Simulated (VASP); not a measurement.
# RuBr6 (a cell with a defect) in VASP: a series of runs, part 2 of 2

VASP 6.6.1.

## 3. Single point, PBE

The input, INCAR:

```
SYSTEM = RuBr6
PREC     = Accurate       ! precision mode
ENCUT    = 520            ! plane-wave cutoff, eV
EDIFF    = 1E-7           ! SCF threshold, eV
ISMEAR   = -1             ! smearing method
SIGMA    = 0.1            ! smearing width, eV
LREAL    = .False.        ! projectors in reciprocal space
LASPH    = .True.         ! aspherical terms in the spheres
NELM     = 80             ! most SCF steps
ALGO     = Normal         ! electronic algorithm
ISIF     = 2              ! what is computed and relaxed
LWAVE    = .False.        ! write WAVECAR
LCHARG   = .False.        ! write CHGCAR
GGA      = PE             ! functional
NBANDS   = 37             ! bands
```

The input, KPOINTS:

```
Automatic mesh
0
Gamma
  3 3 3
  0 0 0
```

The input, POSCAR:

```
RuBr6
1.0
    6.5136735600     -0.0000002900      0.0000000000
   -3.2568365300      5.6410069200      0.0000000000
    0.0000000000      0.0000000000      5.8844340000
Ru Br
1 6
Direct
   -0.0005165886     -0.0020452023      1.0009032305
    0.3066372909      0.3058493126      0.2454215648
    0.0000155264      0.3075933117      0.7591324841
    0.6894662089     -0.0033490120      0.2428299816
    0.6917112661      0.6904514133      0.7566432048
   -0.0012545310      0.6882526568      0.2424953700
    0.3098997702      0.0000650752      0.7593100713
```

Potentials or basis: VASP PAW PBE potentials, release 64 (Ru_pv, Br).

Command:

```sh
cat potpaw_PBE.64/Ru_pv/POTCAR potpaw_PBE.64/Br/POTCAR > POTCAR
mpirun -np 1 vasp_std > vasp.out
```

OUTCAR:

```text
SYSTEM = RuBr6
   PREC = Accurate
   ENCUT = 520
   EDIFF = 1E-7
   ISMEAR = -1
   LREAL = .False.
   LASPH = .True.
   NELM = 80
   ISIF = 2
   GGA = PE

 ion  position               nearest neighbor table
   1  0.999  0.998  0.001-   6 2.47   5 2.47   7 2.47   2 2.47   3 2.47   4 2.47
   2  0.307  0.306  0.245-   1 2.47
   3  0.000  0.308  0.759-   1 2.47
   4  0.689  0.997  0.243-   1 2.47
   5  0.692  0.690  0.757-   1 2.47
   6  0.999  0.688  0.242-   1 2.47
   7  0.310  0.000  0.759-   1 2.47

  LATTYP: Found a hexagonal cell.
 ALAT       =     6.5136735600
 C/A-ratio  =     0.9033971300

  Lattice vectors:

 A1 = (   6.5136735600,  -0.0000002900,   0.0000000000)
 A2 = (  -3.2568365300,   5.6410069200,   0.0000000000)
 A3 = (   0.0000000000,   0.0000000000,   5.8844340000)

Analysis of symmetry for initial positions (statically):
=====================================================================
 Subroutine PRICEL returns:
 Original cell was already a primitive cell.

 Routine SETGRP: Setting up the symmetry group for a
 hexagonal supercell.

 Subroutine GETGRP returns: Found  1 space group operations
 (whereof  1 operations were pure point group operations)
 out of a pool of 24 trial point group operations.

The static configuration has the point symmetry C_1 .

Analysis of symmetry for dynamics (positions and initial velocities):
=====================================================================
 Subroutine PRICEL returns:
 Original cell was already a primitive cell.

 Routine SETGRP: Setting up the symmetry group for a
 hexagonal supercell.

 Subroutine GETGRP returns: Found  1 space group operations
 (whereof  1 operations were pure point group operations)
 out of a pool of 24 trial point group operations.

The dynamic configuration has the point symmetry C_1 .

 Subroutine INISYM returns: Found  1 space group operations
 (whereof  1 operations are pure point group operations),
 and found     1 'primitive' translations

----------------------------------------------------------------------------------------

                                     Primitive cell

  volume of cell :     216.2157

  direct lattice vectors                    reciprocal lattice vectors
     6.513673560 -0.000000290  0.000000000     0.153523203  0.088636653  0.000000000
    -3.256836530  5.641006920  0.000000000     0.000000008  0.177273320  0.000000000
     0.000000000  0.000000000  5.884434000     0.000000000  0.000000000  0.169939879

  length of vectors
     6.513673560  6.513673561  5.884434000     0.177273320  0.177273320  0.169939879

  position of ions in fractional coordinates (direct lattice)
     0.999483411  0.997954798  0.000903231
     0.306637291  0.305849313  0.245421565
     0.000015526  0.307593312  0.759132484
     0.689466209  0.996650988  0.242829982
     0.691711266  0.690451413  0.756643205
     0.998745469  0.688252657  0.242495370
     0.309899770  0.000065075  0.759310071

  ion indices of the primitive-cell ions
   primitive index   ion index
                 1           1
[... 38 lines left out ...]
 -0.333333  0.333333  0.000000      2.000000
  0.333333  0.333333  0.000000      2.000000
  0.000000  0.000000  0.333333      2.000000
  0.333333  0.000000  0.333333      2.000000
 -0.000000  0.333333  0.333333      2.000000
 -0.333333  0.333333  0.333333      2.000000
 -0.333333 -0.000000  0.333333      2.000000
  0.000000 -0.333333  0.333333      2.000000
  0.333333 -0.333333  0.333333      2.000000
  0.333333  0.333333  0.333333      2.000000
 -0.333333 -0.333333  0.333333      2.000000
   k-points           NKPTS =     14   k-points in BZ     NKDIM =     14   number of bands    NBANDS=     37
   number of dos      NEDOS =    301   number of ions     NIONS =      7
   total plane-waves  NPLWV = 110592
   dimension x,y,z NGX =    48 NGY =   48 NGZ =   48
   dimension x,y,z NGXF=    96 NGYF=   96 NGZF=   96
   ions per type =               1   6
   NGX,Y,Z   is equivalent  to a cutoff of  12.25, 12.25, 13.56 a.u.
   NGXF,Y,Z  is equivalent  to a cutoff of  24.50, 24.50, 27.12 a.u.
 SYSTEM =  RuBr6
   PREC   = accura    normal or accurate (medium, high low for compatibility)
   ISTART =      0    job   : 0-new  1-cont  2-samecut
   ICHARG =      2    charge: 1-file 2-atom 10-const
   ISPIN  =      1    spin polarized calculation?
   LNONCOLLINEAR =      F non collinear calculations
   LSORBIT =      F    spin-orbit coupling
   LASPH  =      T    aspherical Exc in radial PAW
   ENCUT  =  520.0 eV  38.22 Ry    6.18 a.u.  12.11 12.11 10.94*2*pi/ulx,y,z
   NELM   =     80;   NELMIN=  2; NELMDL= -5     # of ELM steps
   EDIFF  = 0.1E-06   stopping-criterion for ELM
   LREAL  =      F    real-space projection
   EDIFFG = 0.1E-05   stopping-criterion for IOM
   NSW    =      0    number of steps for IOM
   IBRION =     -1    ionic relax: 0-MD 1-quasi-New 2-CG
   NFREE  =      0    steps in history (QN), initial steepest desc. (CG)
   ISIF   =      2    stress and relaxation
   ISYM   =      2    0-nonsym 1-usesym 2-fastsym
   POTIM  = 0.5000    time-step for ionic-motion
   TEBEG  =    0.0;   TEEND  =   0.0 temperature during run
   PSTRESS=    0.0 pullay stress
   NELECT =      56.0000    total number of electrons
   NUPDOWN=      -1.0000    fix difference up-down
   EMIN   =  10.00;   EMAX   =-10.00  energy-range for DOS
   EFERMI =   0.00;   METHOD = LEGACY
   ISMEAR =    -1;   SIGMA  =   0.10  broadening in eV -4-tet -1-fermi 0-gaus
   EFERMI_NEDOS =   21; number of points for ismear=-14 and -15
   IALGO  =     38    algorithm
   IMIX   =      4    mixing-type and parameters
     AMIX     =   0.40;   BMIX     =  1.00
     AMIX_MAG =   1.60;   BMIX_MAG =  1.00
  volume/ion in A,a.u.               =      30.89       208.44
  Fermi-wavevector in a.u.,A,eV,Ry     =   1.043538  1.972001 14.816367  1.088972
  Thomas-Fermi vector in A             =   2.178252
   LORBIT       =      0    0 simple, 1 ext, 2 COOP (PROOUT), +10 PAW based schemes
   GGA     = PE    functional components
   LHFCALC =     F    Hartree Fock is set to
   AEXX    =    0.0000 exact exchange contribution
   IVDW    =     0    specifies the selected vdW correction
   LEPSILON=     F    determine dielectric tensor
   LRPA    =     F    only Hartree local field effects (RPA)
 non-spin polarized calculation
  energy-cutoff  :      520.00
  volume of cell :      216.22
 maximum number of plane-waves:      5838
   NGX = 25   NGY = 25   NGZ = 21

 number of electron      55.9999995 magnetization

 Free energy of the ion-electron system (eV)
  ---------------------------------------------------
  ext. energy  EPLUGINS =         0.00000000
  ---------------------------------------------------
  free energy    TOTEN  =       -19.73354915 eV

  energy without entropy =      -19.40679195  energy(sigma->0) =      -19.57017055

 E-fermi :   0.4069     XC(G=0):  -8.3664

 val. band max:        0.3812706022   @ k =   0.0000   0.0000   0.0000
 cond. band min:       0.4418330911   @ k =   0.3333   0.0000   0.0000
 fundamental gap:      0.0605624889
 Fermi energy:         0.4069387661

 k-point     1 :       0.0000    0.0000    0.0000
  band No.  band energies     occupation
      1     -42.7477      2.00000
      2     -42.7457      2.00000
      3     -42.7265      2.00000
      4     -14.1589      2.00000
      5     -13.2764      2.00000
      6     -13.2732      2.00000
[... 549 lines left out ...]
     36       8.1231      0.00000
     37       8.9658      0.00000

------------------------ aborting loop because EDIFF is reached ----------------------------------------

  FORCE on cell =-STRESS in cart. coord.  units (eV):
  Direction    XX          YY          ZZ          XY          YZ          ZX
  --------------------------------------------------------------------------------------
  -------------------------------------------------------------------------------------
  Total       -0.5367285     -0.5039037     -1.6849488      0.0038003     -0.0120946     -0.0083529
  in kB       -3.9772046     -3.7339701    -12.4856161      0.0281604     -0.0896224     -0.0618959
  external PRESSURE =      -6.7322636 kB  Pullay stress =       0.0000000 kB

 VOLUME and BASIS-vectors are now :
 -----------------------------------------------------------------------------
  energy-cutoff  :      520.00
  volume of cell :      216.22
      direct lattice vectors                 reciprocal lattice vectors
     6.513673560 -0.000000290  0.000000000     0.153523203  0.088636653  0.000000000
    -3.256836530  5.641006920  0.000000000     0.000000008  0.177273320  0.000000000
     0.000000000  0.000000000  5.884434000     0.000000000  0.000000000  0.169939879

 POSITION                                       TOTAL-FORCE (eV/Angst)
 -----------------------------------------------------------------------------------
      3.26013      5.62947      0.00532        -0.004453      0.002462      0.002802
      1.00123      1.72530      1.44417         0.001209      0.000387      0.002796
     -1.00168      1.73514      4.46706        -0.000037      0.004797     -0.000654
      1.24503      5.62211      1.42892        -0.000727     -0.001945      0.000275
      2.25689      3.89484      4.45242         0.005922      0.000016     -0.003716
      4.26398      3.88244      1.42695        -0.000436     -0.002562      0.001547
      2.01837      0.00037      4.46811        -0.001477     -0.003154     -0.003050
 -----------------------------------------------------------------------------------
    total drift:                                0.000188     -0.000355      0.000191

  FREE ENERGIE OF THE ION-ELECTRON SYSTEM (eV)
  ---------------------------------------------------
  free  energy   TOTEN  =       -19.7335491500 eV

  energy  without entropy=      -19.4067919480  energy(sigma->0) =      -19.57017055
```

Run time: 3 min. Hardware: 1 thread of Intel Xeon Platinum 8259CL at 2.50GHz (Skylake/Cascade Lake), shared host; peak memory 0.36 GiB.

Results:

```yaml
Free_energy: -19.7335 eV
Pressure: -0.7 GPa
Largest_force: 0.007 eV/Å
Band_gap_on_the_k_mesh: none (metal or under the smearing width)
```

Forces on the atoms (eV/Å):
```
Ru  -0.004  0.002  0.003
Br   0.001  0.000  0.003
Br   0.000  0.005 -0.001
Br  -0.001 -0.002  0.000
Br   0.006  0.000 -0.004
Br   0.000 -0.003  0.002
Br  -0.001 -0.003 -0.003
```

Stress tensor (GPa, compression positive):
```
-0.40  0.00 -0.01
 0.00 -0.37 -0.01
-0.01 -0.01 -1.25
```

Caveat: the k mesh is coarse (spacing up to 0.37 Å⁻¹), so the values aren't converged.
